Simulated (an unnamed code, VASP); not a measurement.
# Ga2O3 (partly crystallised Ga2O3): VASP beside the unnamed code

Wanted: the spread between two codes on one cell, functional and k mesh. Of the first pair: The cell is taken from a series of runs on this material, whose earlier steps may have relaxed, scaled, displaced or heated it; both programs get it as it stands.

Method: plane waves, with VASP 6.6.1 beside it; PBE, in the unnamed code.

### 1. The starting structure

The cell holds 95 atoms: 38 Ga and 57 O. Cell: a = 10.475 Å, b = 10.056 Å, c = 10.408 Å, α = 87.3°, β = 88.7°, γ = 88.3°. As first built, before any earlier steps moved the atoms or strained the cell (in the runner's words): 95 atoms (38 Fe, 57 O) placed at random at 4.97 g/cm^3, melted at 5000 K for 10 ps at fixed volume with the Morse and Coulomb pair potential with partial charges (Pedone, Malavasi, Menziani, Cormack and Segre, J. Phys. Chem. B 110, 11780 (2006)). Quenched from 5000 K to 300 K at 50 K/ps and fixed volume, held 5 ps, then minimised at fixed cell. Then Fe was replaced by Ga and the cell scaled by 1.003 (the potential has no terms for the new elements, so the cell is a start for a DFT relaxation).

### 2. VASP: single point, PBE, pair 1

With cell and atoms fixed, the geometry can't cause a difference; cores, projectors, grids and the points listed under the comparison can.

Lines of VASP's logs that name or quote its potential files are left out.

Contents of INCAR:

```
SYSTEM = Ga2O3
PREC = Accurate
ENCUT = 600
EDIFF = 1E-06
NELM = 120
ISMEAR = 0
SIGMA = 0.01
LREAL = Auto
ALGO = Normal
GGA = PE
NBANDS = 488
LORBIT = 11
LWAVE = .FALSE.
LCHARG = .FALSE.
ISIF = 2
LASPH = .TRUE.
GGA_COMPAT = .FALSE.
EFERMI = MIDGAP
NCORE = 2
```

Contents of POSCAR:

```
Ga2O3
1.0
   10.4732200000      0.1540400000      0.1142100000
    0.1540400000     10.0520300000      0.2370700000
    0.1142100000      0.2370700000     10.4044800000
Ga O
38 57
Direct
    0.2700000000      0.8883000000      0.3652500000
    0.0820800000      0.3412900000      0.8979700000
    0.7673300000      0.5756500000      0.5055300000
    0.4101300000      0.6290100000      0.2219900000
    0.8444200000      0.6228700000      0.8133300000
    0.3115400000      0.2635200000      0.6320500000
    0.8513700000      0.7761800000      0.3272000000
    0.6161000000      0.3689500000      0.2212300000
    0.6979800000      0.6478100000      0.0930600000
    0.1273900000      0.6184000000      0.8362500000
    0.4977600000      0.9389600000      0.1745600000
    0.2402800000      0.0475500000      0.8481000000
    0.0961400000      0.1178100000      0.5297200000
    0.5657000000      0.2170000000      0.9451900000
    0.5909000000      0.7092100000      0.7329700000
    0.8743700000      0.3206300000      0.3648600000
    0.8184200000      0.1382200000      0.7871700000
    0.4439800000      0.5308000000      0.5107400000
    0.0264900000      0.4132900000      0.6087800000
    0.6225400000      0.3139300000      0.6234800000
    0.1748100000      0.8169100000      0.0900000000
    0.8357400000      0.3552800000      0.0502500000
    0.3824600000      0.7521700000      0.9123100000
    0.9635600000      0.0748300000      0.0109500000
    0.7031800000      0.9146500000      0.9475800000
    0.0094400000      0.9012700000      0.7188200000
    0.0061800000      0.5756100000      0.1277100000
    0.7879800000      0.0445300000      0.5050800000
    0.4407800000      0.1266400000      0.4001000000
    0.0902800000      0.1207200000      0.2425100000
[... 59 atom lines left out ...]
    0.6030600000      0.9953100000      0.3062400000
    0.0784800000      0.9785100000      0.1199100000
    0.2839300000      0.9076300000      0.9625700000
    0.5952500000      0.8131800000      0.0638300000
    0.4805900000      0.2663600000      0.2726100000
    0.0043200000      0.4151700000      0.0457400000
```

Contents of KPOINTS:

```
Automatic mesh
0
Gamma
1 1 1
0 0 0
```

Potentials, in the order of the species: Ga_d and O (PBE family, release 64).

Run with:

```sh
mpirun -np 8 vasp_gam
```

Numbers of over 12 decimals in the logs are rounded to 6 here.

The program printed:

```text
[banner, memory and clock lines left out]
running    8 mpi-ranks, on    1 nodes
[...]
LDA part: xc-table for (Slater+PW92), standard interpolation
 POSCAR, INCAR and KPOINTS ok, starting setup
[...]
entering main loop
       N       E                     dE             d eps       ncg     rms          rms(c)
DAV:   1     0.261003725738E+05    0.26100E+05   -0.31531E+05  1008   0.389E+03
DAV:   2     0.635346914821E+04   -0.19747E+05   -0.18683E+05   976   0.117E+03
DAV:   3     0.406604785536E+03   -0.59469E+04   -0.56111E+04  1200   0.421E+02
DAV:   4    -0.538442742077E+03   -0.94505E+03   -0.91871E+03  1072   0.168E+02
[...]
DAV:  18    -0.555949691203E+03   -0.11841E-04   -0.21865E-04  1208   0.454E-02    0.112E-02
DAV:  19    -0.555949688770E+03    0.24330E-05   -0.15695E-05  1104   0.425E-02    0.647E-03
DAV:  20    -0.555949687956E+03    0.81357E-06   -0.83912E-06  1264   0.340E-02
   1 F= -.55594969E+03 E0= -.55594969E+03  d E =0.000000E+00
```

OUTCAR, selected parts (step 2):

```text
  FREE ENERGIE OF THE ION-ELECTRON SYSTEM (eV)
  ---------------------------------------------------
  free  energy   TOTEN  =      -555.9496879562 eV

  energy  without entropy=     -555.9496879562  energy(sigma->0) =     -555.94968796

[... 2 further parts left out ...]
[key lines of the parts left out:]
E-fermi :   3.9655
```

The run ends at a pressure of 0.36 GPa, with forces up to 0.059 eV/Å.

### 3. The unnamed code: single point, PBE, pair 1

The unnamed code runs on its PAW soft_1 files.

The same cell, functional and mesh now go to the unnamed code, which takes its cutoff from its data sets.

Contents of input.yaml:

```yaml
crystal:
  lattice:
    - [10.47322, 0.15404, 0.11421]
    - [0.15404, 10.05203, 0.23707]
    - [0.11421, 0.23707, 10.40448]
  atoms:
    - { symbol: Ga, position: [0.27, 0.8883, 0.36525] }
    - { symbol: Ga, position: [0.08208, 0.34129, 0.89797] }
    - { symbol: Ga, position: [0.76733, 0.57565, 0.50553] }
    - { symbol: Ga, position: [0.41013, 0.62901, 0.22199] }
    - { symbol: Ga, position: [0.84442, 0.62287, 0.81333] }
    - { symbol: Ga, position: [0.31154, 0.26352, 0.63205] }
    - { symbol: Ga, position: [0.85137, 0.77618, 0.3272] }
    - { symbol: Ga, position: [0.6161, 0.36895, 0.22123] }
    - { symbol: Ga, position: [0.69798, 0.64781, 0.09306] }
    - { symbol: Ga, position: [0.12739, 0.6184, 0.83625] }
    - { symbol: Ga, position: [0.49776, 0.93896, 0.17456] }
    - { symbol: Ga, position: [0.24028, 0.04755, 0.8481] }
    - { symbol: Ga, position: [0.09614, 0.11781, 0.52972] }
    - { symbol: Ga, position: [0.5657, 0.217, 0.94519] }
    - { symbol: Ga, position: [0.5909, 0.70921, 0.73297] }
    - { symbol: Ga, position: [0.87437, 0.32063, 0.36486] }
    - { symbol: Ga, position: [0.81842, 0.13822, 0.78717] }
    - { symbol: Ga, position: [0.44398, 0.5308, 0.51074] }
    - { symbol: Ga, position: [0.02649, 0.41329, 0.60878] }
    - { symbol: Ga, position: [0.62254, 0.31393, 0.62348] }
    - { symbol: Ga, position: [0.17481, 0.81691, 0.09] }
    - { symbol: Ga, position: [0.83574, 0.35528, 0.05025] }
    - { symbol: Ga, position: [0.38246, 0.75217, 0.91231] }
    - { symbol: Ga, position: [0.96356, 0.07483, 0.01095] }
    - { symbol: Ga, position: [0.70318, 0.91465, 0.94758] }
    - { symbol: Ga, position: [0.00944, 0.90127, 0.71882] }
    - { symbol: Ga, position: [0.00618, 0.57561, 0.12771] }
    - { symbol: Ga, position: [0.78798, 0.04453, 0.50508] }
    - { symbol: Ga, position: [0.44078, 0.12664, 0.4001] }
    - { symbol: Ga, position: [0.09028, 0.12072, 0.24251] }
[... 59 atom lines left out ...]
    - { symbol: O, position: [0.60306, 0.99531, 0.30624] }
    - { symbol: O, position: [0.07848, 0.97851, 0.11991] }
    - { symbol: O, position: [0.28393, 0.90763, 0.96257] }
    - { symbol: O, position: [0.59525, 0.81318, 0.06383] }
    - { symbol: O, position: [0.48059, 0.26636, 0.27261] }
    - { symbol: O, position: [0.00432, 0.41517, 0.04574] }
kpoints:
  mp_grid: { grid: [1, 1, 1] }
hamiltonian:
  xc: pbe
  pseudopotentials: { kind: paw, paw: { folder: soft_1 } }
scf:
  occupations: { method: fixed }
output:
  forces: true
  stress: true
  populations: true
  dos:
    method: { smearing: { sigma: 0.1 } }
    de: 0.1
    projected: { site_lists: { Ga: [Ga], O: [O] } }
  eigenvalues: true
  write_density: true
  write_potential: true
  volumetric_format: npy
  elf: true
```

Run with:

```sh
dft run input.yaml --threads 4 --pin off --max-ram 8192MiB --backend cpu --events-out ev --progress --plain --runs-dir out
```

The program printed:

```text
Engine: dft, x86_64-unknown-linux-gnu
Pseudopotentials: kind: paw
Pseudopotential: Ga, paw, valence charge 13, recommended cutoff 420 eV (normal), soft_1/Ga.paw
Pseudopotential: O, paw, valence charge 6, recommended cutoff 420 eV (normal), soft_1/O.paw
Functional definition: PBE
  parameter kappa = 0.804
  parameter beta = 0.066725
  exchange = pbe_x(kappa = kappa, mu = beta*pi^2/3)
  correlation = pbe_c(beta = beta)
Crystal: 95 atoms, lattice volume = 1094.395 Å³
Basis set: ecut = 420 eV, 21437 PW (Γ), exchange–correlation on 144×144×144 points (8 copies of the dense FFT grid, shifted against one another)
Bands: 513, of which v1, the nominal top of the filled ones, is band 418 counted from 1 (417 counted from 0)
Symmetry: 1 space group operations
Space group: P1 (ITA 1), of the structure as read, at distance tolerance 1.0e-4 Å
k-points: 1
Non-local potential: Ga, projectors of the file, l = 0: 2, l = 1: 2, l = 2: 3, l = 3: 1
Non-local potential: O, projectors of the file, l = 0: 2, l = 1: 2, l = 2: 1
PAW form: soft (Blöchl's): semilocal exchange-correlation on the pseudo side does not see the compensation charge
PAW one-centre angular grid: Ga, 590 points (default); XC on 64 Gauss nodes
PAW one-centre angular grid: O, 110 points (default); XC on 64 Gauss nodes
Initial density: superposition of atomic densities (chi_scale 0.1, normalization cell, long waves kept (reshape's long-wave potential 0.15 eV rms))
Initial wavefunctions: pseudopotential atomic-orbital guess
Functional: x = pbe(κ = 0.804, μ = 0.219515), c = pbe(β = 0.066725)
SCF iter   1: F=—  HF=-176144.505247 eV  |F-HF|=—  |Δ(HF+E_count)|=         —  Δρ=1.15e-1  dr2=7.21e1  ethr=3.10e-3  ⟨swp⟩=5.0  Hψ=1544  notcnv=0  defer=88
preconditioner: auto → Resta (q_TF=auto, 2.609 Å⁻¹)  ε∞=4.2  [insulator: Δε(μ)=2.313 eV  Ē_g=18.232 eV  n_scr=336 (ndim 8)  ℏωp=32.5 eV  f_vac=0.024  ε∞_Penn≈4.2]
SCF iter   2: F=—  HF=-176125.970550 eV  |F-HF|=—  |Δ(HF+E_count)|=    1.85e1  Δρ=5.12e-2  dr2=1.42e1  ethr=3.10e-3  ⟨swp⟩=3.0  Hψ=961  notcnv=0  defer=88
SCF iter   3: F=—  HF=-176120.874787 eV  |F-HF|=—  |Δ(HF+E_count)|=    5.10e0  Δρ=1.55e-2  dr2=2.19e0  ethr=1.70e-3  ⟨swp⟩=3.0  Hψ=793  notcnv=0  defer=88
SCF iter   4: F=—  HF=-176120.336354 eV  |F-HF|=—  |Δ(HF+E_count)|=   5.38e-1  Δρ=4.83e-3  dr2=2.28e-1  ethr=2.61e-4  ⟨swp⟩=2.0  Hψ=788  notcnv=0  defer=93
SCF iter   5: F=—  HF=-176120.482969 eV  |F-HF|=—  |Δ(HF+E_count)|=   1.47e-1  Δρ=3.08e-3  dr2=8.32e-2  ethr=2.72e-5  ⟨swp⟩=2.0  Hψ=845  notcnv=0  defer=93
SCF iter   6: F=—  HF=-176120.505858 eV  |F-HF|=—  |Δ(HF+E_count)|=   2.29e-2  Δρ=7.41e-4  dr2=5.34e-3  ethr=9.96e-6  ⟨swp⟩=2.0  Hψ=1008  notcnv=0  defer=93
SCF iter   7: F=—  HF=-176120.510007 eV  |F-HF|=—  |Δ(HF+E_count)|=   4.15e-3  Δρ=5.99e-4  dr2=3.33e-3  ethr=6.39e-7  ⟨swp⟩=2.0  Hψ=845  notcnv=0  defer=93
SCF iter   8: F=—  HF=-176120.509799 eV  |F-HF|=—  |Δ(HF+E_count)|=   2.08e-4  Δρ=1.06e-4  dr2=1.38e-4  ethr=3.98e-7  ⟨swp⟩=2.0  Hψ=845  notcnv=0  defer=93
SCF iter   9: F=—  HF=-176120.509984 eV  |F-HF|=—  |Δ(HF+E_count)|=   1.86e-4  Δρ=6.16e-5  dr2=3.74e-5  ethr=1.65e-8  ⟨swp⟩=2.0  Hψ=843  notcnv=0  defer=88
SCF iter  10: F=—  HF=-176120.511394 eV  |F-HF|=—  |Δ(HF+E_count)|=   1.41e-3  Δρ=4.33e-5  dr2=1.74e-5  ethr=4.47e-9  ⟨swp⟩=2.0  Hψ=843  notcnv=0  defer=88
SCF iter  11: F=—  HF=-176120.511397 eV  |F-HF|=—  |Δ(HF+E_count)|=   2.72e-6  Δρ=1.61e-5  dr2=2.78e-6  ethr=2.08e-9  ⟨swp⟩=2.0  Hψ=796  notcnv=0  defer=88
SCF iter  12: F=—  HF=-176120.511398 eV  |F-HF|=—  |Δ(HF+E_count)|=   1.40e-6  Δρ=7.08e-6  dr2=5.15e-7  ethr=3.32e-10  ⟨swp⟩=2.0  Hψ=826  notcnv=0  defer=88
SCF iter  13: F=-176120.511399 eV  HF=-176120.511399 eV  |F-HF|=2.13e-8  |Δ(HF+E_count)|=   1.43e-7  Δρ=1.75e-6  dr2=3.83e-8  ethr=1.20e-11  ⟨swp⟩=16.0  Hψ=4037  notcnv=0
SCF 1 converged in 13 iterations: F = -176120.511399 eV  dr2 = 3.83e-8
  greatest PAW one-centre occupation: 0.998 electrons in one spin orbital (limit 2), on the Ga atom at site 10 (counted from 0), in its partial waves of l = 2
SCF converged after 13 iterations
Free energy (F): -176120.511399 eV
Harris-Foulkes:  -176120.511399 eV  (|F-HF|=2.13e-8)
Internal energy: -176120.511399 eV  (E = F + TS)
E sigma→0 (E₀):  -176120.511399 eV
Fermi energy:    7.057356 eV
--- Per-component energies (eV) ---
  E_band       = -1990.615519
  E_kinetic    = 13842.025594
  E_local      = -74339.656300  (includes V_loc(G=0)·N_el)
  E_nonlocal   = -321.109965
  E_hartree    = 42314.987864
  E_xc         = -6414.069528
  E_vxc        = -7252.680393  (∫ρ·V_xc dr)
  E_paw        = -85307.133526  (= ΣΔE_a)
  E_vpaw       = -18549.191299  (= ΣTr[D̂ρ^β])
  E_aug_tail   = 0.036480  (compensation charges beyond the density's cutoff)
  E_ewald      = -65895.592018
  E_smearing   = -0.000000  (= −TS)
  E_closure    = -0.000000  (closes the sum)
  Σ components = -176120.511399   (vs F -176120.511399, Δ=0.00e0)
[...]
atom  70  O     -0.00249506     0.00278645     0.00006615
  atom  71  O     -0.00077957    -0.00106669    -0.00025621
  atom  72  O     -0.00320006     0.00012517     0.00106845
  atom  73  O      0.00089112    -0.00117681    -0.00211887
  atom  74  O     -0.00004842     0.00062794     0.00098169
  atom  75  O      0.00533239    -0.00546574     0.00072626
  atom  76  O     -0.00070138     0.00252657     0.00112959
  atom  77  O     -0.00081101     0.00163597     0.00043137
  atom  78  O      0.00147524    -0.00304429    -0.00112765
  atom  79  O     -0.00069839     0.00021960     0.00053676
  atom  80  O      0.00098312     0.00035437     0.00335037
  atom  81  O      0.00049981    -0.00024638     0.00126533
  atom  82  O     -0.00062928     0.00030829    -0.00287963
  atom  83  O      0.00030683     0.00072767    -0.00069298
  atom  84  O     -0.00100683     0.00015235     0.00215275
  atom  85  O      0.00143534    -0.00191314    -0.00217285
  atom  86  O      0.00173755    -0.00003278     0.00116543
  atom  87  O     -0.00433385    -0.00771891    -0.00243598
  atom  88  O     -0.00013155    -0.00288365    -0.00066245
  atom  89  O      0.00498340     0.00139099     0.00154628
  atom  90  O     -0.00471881    -0.00307842    -0.00083527
  atom  91  O     -0.00187222    -0.00026076     0.00021723
  atom  92  O     -0.00156399     0.00398653    -0.00205408
  atom  93  O      0.00178468    -0.00026203     0.00037040
  atom  94  O      0.00054898    -0.00095017     0.00312322
  atom  95  O     -0.00122102    -0.00094573    -0.00172660
  max |Σ_I F_I| component: 1.75e-5 eV/Å
--- Stress (GPa, compression-positive) ---
        0.003103       0.003022      -0.001436
        0.003022       0.010183      -0.004849
       -0.001436      -0.004849      -0.001679
  P = ⅓ Tr σ = 0.0039 GPa (0.039 kbar)
--- Band table (eV) ---
  k-point 0: bands = [... 414 lower, 6.8093, 6.8357, 6.9484, 7.0574, 8.6765, 11.0018, 11.1551, 11.2474, ... 91 higher]
--- Löwdin populations: 95 sites ---
  site symbol       q [e]
     0     Ga     11.9557
     1     Ga     11.9343
     2     Ga     11.9235
     3     Ga     11.9092
     4     Ga     11.9147
     5     Ga     11.9483
     6     Ga     11.9197
     7     Ga     11.9104
     8     Ga     11.9069
     9     Ga     11.9251
    10     Ga     11.9618
    11     Ga     11.9321
    12     Ga     11.9464
    13     Ga     11.9449
    14     Ga     11.9370
    15     Ga     11.9298
    16     Ga     11.9302
    17     Ga     11.9123
    18     Ga     11.9276
    19     Ga     11.9320
    20     Ga     11.9460
    21     Ga     11.9474
    22     Ga     11.9489
    23     Ga     11.9504
[...]
87      O      6.6419
    88      O      6.6671
    89      O      6.6701
    90      O      6.6777
    91      O      6.6658
    92      O      6.6628
    93      O      6.6699
    94      O      6.6757
  spilling = 0.002645 (of n_electrons = 836.000000)
```

It took 16 s on 4 threads of Intel Xeon Platinum 8559C (Emerald Rapids), shared host; peak memory 1.8 GiB.

In the SCF lines HF is the Harris–Foulkes energy and dr2 the Hartree energy of the density residual, in eV; the loop may stop once dr2 is under the threshold and the program's other checks hold. Hψ counts applications of the Hamiltonian.

### 4. Differences

Known differences besides the potentials themselves: fixed occupations in the unnamed code, narrow Gaussian smearing in VASP; the cutoff is 420 eV in the unnamed code and 600 eV in VASP (PREC = Accurate, projectors in real space). Total energies have different zeros and are not compared.

The two programs side by side:

```tsv
quantity	unnamed code	VASP	difference
pressure (GPa)	0.00	0.36	-0.36
gap on the k mesh (eV)	1.619	1.592	+0.027
```

The largest component of a force difference here is 52 meV/Å. A gap on the mesh is an upper bound, since the band edges may lie between its points.

### 5. The unnamed code: relaxation, PBE

The two programs are compared at the cell with which this relaxation starts, whose forces are those of its first step. The cell compared in this pair holds 1127.23 Å³, against 1094.40 Å³ for the pair before.

The structure compared here is the start of the unnamed-code relaxation; VASP solves that cell, so the two are compared at the walk's first step.

input.yaml: that of step 3 with these lines changed.

```diff
@@ -2,5 +2,5 @@
   lattice:
-    - [10.47322, 0.15404, 0.11421]
-    - [0.15404, 10.05203, 0.23707]
-    - [0.11421, 0.23707, 10.40448]
+    - [10.57692, 0.15557, 0.11534]
+    - [0.15557, 10.15156, 0.23942]
+    - [0.11534, 0.23942, 10.5075]
   atoms:
@@ -52,12 +52,6 @@
   forces: true
+  eigenvalues: true
   stress: true
-  populations: true
-  dos:
-    method: { smearing: { sigma: 0.1 } }
-    de: 0.1
-    projected: { site_lists: { Ga: [Ga], O: [O] } }
-  eigenvalues: true
-  write_density: true
-  write_potential: true
-  volumetric_format: npy
-  elf: true
+relax:
+  f_tol: 0.05
+  max_steps: 70
```

The program printed:

```text
Warning: output.stress: scf.convergence.dr2_threshold = 1e-7 eV (the SCF's general default) is looser than the 9.5e-9 eV advised for a printed stress (1e-10 eV for each atom of the cell: 95). What an SCF threshold leaves in a stress goes as its square root, and in the free energy as the threshold itself, and one threshold admits the most on a small cell: [figures from the program's tests cut] Every solve of this run  [...]
[...]
Crystal: 95 atoms, lattice volume = 1127.227 Å³
[...]
- { symbol: O, position: [0.155082, 0.481317, 0.503822] }
    - { symbol: O, position: [0.489109, 0.608150, 0.859943] }
    - { symbol: O, position: [0.378475, 0.426234, 0.653498] }
    - { symbol: O, position: [0.180215, 0.776753, 0.264612] }
    - { symbol: O, position: [0.451486, 0.795253, 0.303606] }
    - { symbol: O, position: [0.872705, 0.421445, 0.508642] }
    - { symbol: O, position: [0.937902, 0.013650, 0.592349] }
[...]
- { symbol: O, position: [0.274546, 0.910936, 0.950354] }
    - { symbol: O, position: [0.606142, 0.819229, 0.071886] }
    - { symbol: O, position: [0.481573, 0.272976, 0.261787] }
    - { symbol: O, position: [0.00188965, 0.417822, 0.044214] }
```

Wall time 79 s (4 threads of Intel Xeon Platinum 8559C (Emerald Rapids), shared host); peak memory 1.9 GiB.

(Part 1 of 2 ends here.)

[Lines on the potential files, build, host, timing and source positions are cut from VASP's logs without a mark.]

[Logs are printed without paths, hosts, clocks, repeated set-up lines and the standing remarks that a program may print on its own settings, such as how far it seeks lower states.]

[Hosts, paths, dates, database ids (printed as entryN), source tags and the programs' standing remarks are cut or masked in the printed files.]

[VASP runs that did not converge can be left out without a line of their own.]
